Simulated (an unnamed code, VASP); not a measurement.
# Cross-check of AlRu between VASP and the unnamed code

One calculation is typed for both programs; each brings its own data sets. How far apart do they land? The cell is taken from a series of runs on this material, whose earlier steps may have relaxed, scaled, displaced or heated it; both programs get it as it stands.

Main program and level: unnamed code; plane waves, with VASP 6.6.1 beside it; PBEsol.

### Step 1. Set-up

Symmetry: Cmmm, No. 65, orthorhombic system. The conventional cell has a = 4.195 Å, b = 4.335 Å, c = 2.942 Å, α = 90.00°, β = 90.00°, γ = 90.00°. Nearest to Al lie 8 Ru at 2.56 to 2.62 Å. Nearest to Ru lie 8 Al at 2.56 to 2.62 Å. Farther neighbours are not listed.

Structure file:

```xyz
2
Lattice="3.0157 0.0496 0.0000 0.0496 3.0157 0.0000 0.0000 0.0000 2.9416" Properties=species:S:1:pos:R:3 pbc="T T T"
Al    0.0000    0.0000    0.0000
Ru    1.5326    1.5326    1.4708
```

### Step 2. VASP: zone-centre phonons, PBEsol

Second derivatives magnify differences that forces hide, and they need a tight electronic threshold.

Lines of VASP's logs that name or quote its potential files are left out.

INCAR

```
SYSTEM = AlRu
PREC = Accurate
ENCUT = 500
EDIFF = 1E-08
NELM = 120
ISMEAR = 1
SIGMA = 0.2
LREAL = .FALSE.
ALGO = Normal
GGA = PS
NBANDS = 14
LASPH = .TRUE.
LORBIT = 11
LWAVE = .FALSE.
LCHARG = .FALSE.
ISIF = 2
IBRION = 8
GGA_COMPAT = .FALSE.
KPAR = 2
```

POSCAR

```
AlRu
1.0
    3.0156528955      0.0496337461      0.0000000000
    0.0496337461      3.0156528955      0.0000000000
    0.0000000000      0.0000000000      2.9415914599
Al Ru
1 1
Direct
    0.0000000000      0.0000000000      0.0000000000
    0.5000000000      0.5000000000      0.5000000000
```

KPOINTS

```
Automatic mesh
0
Gamma
16 16 16
0 0 0
```

Potentials, in the order of the species: Al and Ru_pv (PBE family, release 64).

The run is started by

```bash
$ mpirun -np 2 vasp_std
```

Numbers of over 12 decimals in the logs are rounded to 6 here.

The program printed:

```text
[banner, memory and clock lines left out]
running    2 mpi-ranks, on    1 nodes
 distrk:  each k-point on    1 cores,    2 groups
 distr:  one band on    1 cores,    1 groups

 POSCAR found type information on POSCAR AlRu
 POSCAR found :  2 types and       2 ions
|                                                                             |
|               ----> ADVICE to this user running VASP <----                  |
|                                                                             |
|     You enforced a specific xc type in the INCAR file but a different       |
|     [... a line on the potential file left out ...]
|     I HOPE YOU KNOW WHAT YOU ARE DOING!                                     |
|                                                                             |

 LDA part: xc-table for (Slater+PW92), standard interpolation
 POSCAR, INCAR and KPOINTS ok, starting setup
 FFT: planning ... GRIDC
 FFT: planning ... GRID_SOFT
 FFT: planning ... GRID
 WAVECAR not read
 entering main loop
       N       E                     dE             d eps       ncg     rms          rms(c)
DAV:   1     0.110886601589E+03    0.11089E+03   -0.91924E+03 18852   0.109E+03
DAV:   2    -0.144366118029E+02   -0.12532E+03   -0.11969E+03 20538   0.313E+02
DAV:   3    -0.162737598471E+02   -0.18371E+01   -0.18255E+01 22518   0.402E+01
DAV:   4    -0.162889096875E+02   -0.15150E-01   -0.15147E-01 23292   0.369E+00
DAV:   5    -0.162891884301E+02   -0.27874E-03   -0.27873E-03 23436   0.435E-01    0.132E+01
DAV:   6    -0.156005589777E+02    0.68863E+00   -0.30892E+00 18972   0.201E+01    0.242E+00
DAV:   7    -0.155161212779E+02    0.84438E-01   -0.25343E-01 19644   0.594E+00    0.210E+00
DAV:   8    -0.154969821792E+02    0.19139E-01   -0.22475E-02 23598   0.122E+00    0.213E-01
DAV:   9    -0.154967374069E+02    0.24477E-03   -0.72020E-04 22874   0.181E-01    0.139E-01
DAV:  10    -0.154967249846E+02    0.12422E-04   -0.41139E-05 23508   0.744E-02    0.135E-02
DAV:  11    -0.154967230368E+02    0.19479E-05   -0.54473E-06 23538   0.280E-02    0.831E-03
DAV:  12    -0.154967227843E+02    0.25244E-06   -0.21737E-07 23282   0.508E-03    0.152E-03
DAV:  13    -0.154967226635E+02    0.12077E-06   -0.76690E-09 17544   0.995E-04    0.263E-04
DAV:  14    -0.154967226490E+02    0.14522E-07   -0.83690E-10 16716   0.287E-04    0.431E-05
DAV:  15    -0.154967226467E+02    0.23069E-08   -0.13335E-10 14952   0.105E-04
   1 F= -.15496723E+02 E0= -.15496279E+02  d E =-.133234E-02
 Linear response reoptimize wavefunctions to high precision
DAV:   1    -0.154967226468E+02   -0.13665E-09   -0.37510E-11 17364   0.490E-05
DAV:   2    -0.154967226468E+02   -0.27285E-11   -0.12178E-11 14304   0.225E-05
 Linear response DOF=           4
 Linear response progress:
  Degree of freedom:   1/  4
       N       E                     dE             d eps       ncg     rms          rms(c)
RMM:   1    -0.672616450649E-02   -0.67262E-02    0.47670E-03 61712   0.112E+00
RMM:   2    -0.624416075092E-02    0.48200E-03   -0.44388E-04 49739   0.151E-01    0.618E-02
RMM:   3    -0.619013385075E-02    0.54027E-04   -0.17788E-04 48309   0.810E-02    0.293E-02
RMM:   4    -0.626018147694E-02   -0.70048E-04   -0.87032E-05 51667   0.538E-02    0.738E-03
RMM:   5    -0.626450712630E-02   -0.43256E-05   -0.28686E-06 50031   0.156E-02    0.194E-03
RMM:   6    -0.626780295648E-02   -0.32958E-05   -0.25739E-07 56478   0.422E-03    0.904E-04
RMM:   7    -0.626646457212E-02    0.13384E-05   -0.27808E-08 53445   0.120E-03    0.131E-04
RMM:   8    -0.626678238500E-02   -0.31781E-06   -0.47939E-09 56689   0.338E-04    0.857E-05
RMM:   9    -0.626686558230E-02   -0.83197E-07   -0.12474E-09 59550   0.105E-04    0.408E-05
RMM:  10    -0.626687970368E-02   -0.14121E-07   -0.34859E-10 58742   0.326E-05    0.366E-06
RMM:  11    -0.626688520856E-02   -0.55049E-08   -0.31287E-10 59860   0.179E-05    0.292E-06
 first order change of Fermi-energy   0.15428E-03
 force on displaced ion       1 direction 1 :  -7.808   1.147   0.000
 Linear response progress:
  Degree of freedom:   2/  4
       N       E                     dE             d eps       ncg     rms          rms(c)
RMM:   1    -0.624354027901E-02   -0.62435E-02    0.26993E-03 34700   0.104E+00
RMM:   2    -0.579747886231E-02    0.44606E-03   -0.37798E-04 27694   0.139E-01    0.577E-02
RMM:   3    -0.576176978513E-02    0.35709E-04   -0.13486E-04 27045   0.718E-02    0.282E-02
RMM:   4    -0.582838155864E-02   -0.66612E-04   -0.71573E-05 28943   0.495E-02    0.686E-03
RMM:   5    -0.583338964017E-02   -0.50081E-05   -0.21428E-06 28042   0.136E-02    0.166E-03
RMM:   6    -0.583559740900E-02   -0.22078E-05   -0.15118E-07 31808   0.347E-03    0.761E-04
RMM:   7    -0.583461990167E-02    0.97751E-06   -0.13956E-08 29883   0.102E-03    0.108E-04
RMM:   8    -0.583486264059E-02   -0.24274E-06   -0.23968E-09 31680   0.282E-04    0.644E-05
RMM:   9    -0.583495784449E-02   -0.95204E-07   -0.52418E-10 32755   0.874E-05    0.302E-05
RMM:  10    -0.583496761661E-02   -0.97721E-08   -0.12205E-09 33307   0.287E-05    0.233E-06
 first order change of Fermi-energy  -0.20949E-03
 force on displaced ion       1 direction 3 :  -0.000   0.000  -7.578
 Linear response progress:
  Degree of freedom:   3/  4
       N       E                     dE             d eps       ncg     rms          rms(c)
RMM:   1    -0.544168635254E+00   -0.54417E+00    0.37709E+00 33871   0.645E+01
RMM:   2    -0.653173358333E+00   -0.10900E+00   -0.12057E-01 48570   0.309E+00    0.163E-01
RMM:   3    -0.653287588176E+00   -0.11423E-03   -0.20792E-03 57683   0.357E-01    0.924E-02
RMM:   4    -0.652667203029E+00    0.62039E-03   -0.24344E-04 58573   0.149E-01    0.220E-02
RMM:   5    -0.652584835862E+00    0.82367E-04   -0.21263E-05 62666   0.386E-02    0.103E-02
RMM:   6    -0.652517050032E+00    0.67786E-04   -0.23185E-06 64055   0.122E-02    0.110E-03
RMM:   7    -0.652516107952E+00    0.94208E-06   -0.63557E-07 64790   0.277E-03    0.367E-04
RMM:   8    -0.652516712593E+00   -0.60464E-06   -0.32891E-07 65063   0.114E-03    0.118E-04
RMM:   9    -0.652517805491E+00   -0.10929E-05   -0.21135E-07 70026   0.496E-04    0.643E-05
RMM:  10    -0.652518728508E+00   -0.92302E-06   -0.11774E-07 67353   0.285E-04    0.128E-05
RMM:  11    -0.652518719934E+00    0.85744E-08   -0.82591E-08 73020   0.174E-04    0.647E-06
 first order change of Fermi-energy  -0.41314E-03
 force on displaced ion       2 direction 1 :  -7.812   1.146   0.000
 Linear response progress:
  Degree of freedom:   4/  4
       N       E                     dE             d eps       ncg     rms          rms(c)
RMM:   1    -0.541318560316E+00   -0.54132E+00    0.36640E+00 19268   0.641E+01
RMM:   2    -0.648359408033E+00   -0.10704E+00   -0.11789E-01 27451   0.303E+00    0.156E-01
RMM:   3    -0.648368494075E+00   -0.90860E-05   -0.20623E-03 32320   0.350E-01    0.879E-02
RMM:   4    -0.647662181424E+00    0.70631E-03   -0.23317E-04 32631   0.145E-01    0.221E-02
RMM:   5    -0.647577538934E+00    0.84642E-04   -0.20185E-05 34408   0.369E-02    0.905E-03
RMM:   6    -0.647523703714E+00    0.53835E-04   -0.23714E-06 35811   0.115E-02    0.135E-03
RMM:   7    -0.647522241307E+00    0.14624E-05   -0.33219E-07 35432   0.274E-03    0.418E-04
RMM:   8    -0.647522378015E+00   -0.13671E-06    0.99278E-09 36080   0.109E-03    0.202E-04
RMM:   9    -0.647523305601E+00   -0.92759E-06   -0.56919E-08 37112   0.559E-04    0.785E-05
RMM:  10    -0.647524626431E+00   -0.13208E-05   -0.11064E-08 38028   0.305E-04    0.139E-05
RMM:  11    -0.647524514710E+00    0.11172E-06   -0.28173E-08 38286   0.175E-04    0.560E-06
RMM:  12    -0.647524493138E+00    0.21572E-07   -0.20303E-08 37675   0.123E-04    0.207E-06
RMM:  13    -0.647524474980E+00    0.18158E-07   -0.12425E-08 39987   0.915E-05    0.112E-06
RMM:  14    -0.647524484504E+00   -0.95236E-08   -0.12692E-08 35875   0.763E-05    0.708E-07
 first order change of Fermi-energy   0.21689E-02
 force on displaced ion       2 direction 3 :  -0.000   0.000  -7.575
 Linear response finished
```

Parts of OUTCAR (step 2):

```text
ion  position               nearest neighbor table
   1  0.000  0.000  0.000-   2 2.56   2 2.56   2 2.56   2 2.56   2 2.62   2 2.62   2 2.62   2 2.62

  LATTYP: Found a base centered orthorhombic cell.
 ALAT       =     4.1945845073
 B/A-ratio  =     1.0334682574
 C/A-ratio  =     0.7012831556

 Subroutine GETGRP returns: Found  8 space group operations
 (whereof  8 operations were pure point group operations)

The static configuration has the point symmetry D_2h.

 Found    657 irreducible k-points:

   k-points           NKPTS =    657   k-points in BZ     NKDIM =    657   number of bands    NBANDS=     14

   dimension x,y,z NGX =    24 NGY =   24 NGZ =   24
   dimension x,y,z NGXF=    48 NGYF=   48 NGZF=   48

   ENCUT  =  500.0 eV  36.75 Ry    6.06 a.u.   5.50  5.50  5.36*2*pi/ulx,y,z

   NELECT =      17.0000    total number of electrons

 k-points in reciprocal lattice and weights: Automatic mesh
   0.00000000  0.00000000  0.00000000       0.000
   0.06250000  0.00000000  0.00000000       0.001
   0.12500000  0.00000000  0.00000000       0.001
   0.18750000  0.00000000  0.00000000       0.001
   0.25000000  0.00000000  0.00000000       0.001
   0.31250000  0.00000000  0.00000000       0.001
   0.37500000  0.00000000  0.00000000       0.001
   0.43750000  0.00000000  0.00000000       0.001
   0.50000000  0.00000000  0.00000000       0.000
[...]
-0.43750000  0.43750000  0.50000000       0.000
   0.50000000  0.50000000  0.50000000       0.000

 average (electrostatic) potential at core
       1 -68.2811       2 -68.0115

  Total       -0.7002874     -0.7002874      0.0168810     -0.7169075      0.0000000      0.0000000
  in kB      -41.9526617    -41.9526617      1.0113058    -42.9483342      0.0000000      0.0000000
  external PRESSURE =     -27.6313392 kB  Pullay stress =       0.0000000 kB

  energy-cutoff  :      500.00
  volume of cell :       26.74
      direct lattice vectors                 reciprocal lattice vectors
     3.015652896  0.049633746  0.000000000     0.331693002 -0.005459238  0.000000000
     0.049633746  3.015652896  0.000000000    -0.005459238  0.331693002  0.000000000
     0.000000000  0.000000000  2.941591460     0.000000000  0.000000000  0.339952034

 POSITION                                       TOTAL-FORCE (eV/Angst)
 -----------------------------------------------------------------------------------
      0.00000      0.00000      0.00000        -0.000000      0.000000      0.000000
      1.53264      1.53264      1.47080         0.000000      0.000000      0.000000
 -----------------------------------------------------------------------------------
    total drift:                                0.000000     -0.000000     -0.000000

 Eigenvectors and eigenvalues of the dynamical matrix
 ----------------------------------------------------

   1 f  =   10.138266 THz    63.700603 2PiTHz  338.176150 cm-1    41.928480 meV
             X         Y         Z           dx          dy          dz
      0.000000  0.000000  0.000000    -0.628192    0.628192    0.000000
      1.532643  1.532643  1.470796     0.324616   -0.324616    0.000000

   2 f  =    9.325362 THz    58.592979 2PiTHz  311.060602 cm-1    38.566582 meV
             X         Y         Z           dx          dy          dz
      0.000000  0.000000  0.000000     0.000000    0.000000    0.888470
      1.532643  1.532643  1.470796     0.000000    0.000000   -0.458935

   3 f  =    8.743962 THz    54.939936 2PiTHz  291.667191 cm-1    36.162107 meV
             X         Y         Z           dx          dy          dz
      0.000000  0.000000  0.000000    -0.628160   -0.628160    0.000000
      1.532643  1.532643  1.470796     0.324678    0.324678    0.000000

   4 f/i=    0.000564 THz     0.003546 2PiTHz    0.018827 cm-1     0.002334 meV
             X         Y         Z           dx          dy          dz
      0.000000  0.000000  0.000000    -0.324616    0.324616    0.000000
      1.532643  1.532643  1.470796    -0.628192    0.628192    0.000000

   5 f/i=    0.000960 THz     0.006034 2PiTHz    0.032035 cm-1     0.003972 meV
             X         Y         Z           dx          dy          dz
      0.000000  0.000000  0.000000     0.000000    0.000000   -0.458935
      1.532643  1.532643  1.470796     0.000000    0.000000   -0.888470

   6 f/i=    0.001352 THz     0.008494 2PiTHz    0.045095 cm-1     0.005591 meV
             X         Y         Z           dx          dy          dz
      0.000000  0.000000  0.000000    -0.324678   -0.324678    0.000000
      1.532643  1.532643  1.470796    -0.628160   -0.628160    0.000000

 ELASTIC MODULI CONTR FROM IONIC RELAXATION (kBar)
 Direction    XX          YY          ZZ          XY          YZ          ZX
 --------------------------------------------------------------------------------
 XX           0.0000      0.0000      0.0000      0.0000      0.0000      0.0000
 YY           0.0000      0.0000      0.0000      0.0000      0.0000      0.0000
 ZZ           0.0000      0.0000      0.0000      0.0000      0.0000      0.0000
 XY           0.0000      0.0000      0.0000      0.0000      0.0000      0.0000
 YZ           0.0000      0.0000      0.0000      0.0000      0.0000      0.0000
 ZX           0.0000      0.0000      0.0000      0.0000      0.0000      0.0000
 --------------------------------------------------------------------------------
```

[end of part 1 of 2]

[Lines on the potential files, build, host, timing and source positions are cut from VASP's logs without a mark.]

[Logs are printed without paths, hosts, clocks, repeated set-up lines and the standing remarks that a program may print on its own settings, such as how far it seeks lower states.]

[Hosts, paths, dates, database ids (printed as entryN), source tags and the programs' standing remarks are cut or masked in the printed files.]

[VASP runs that did not converge can be left out without a line of their own.]
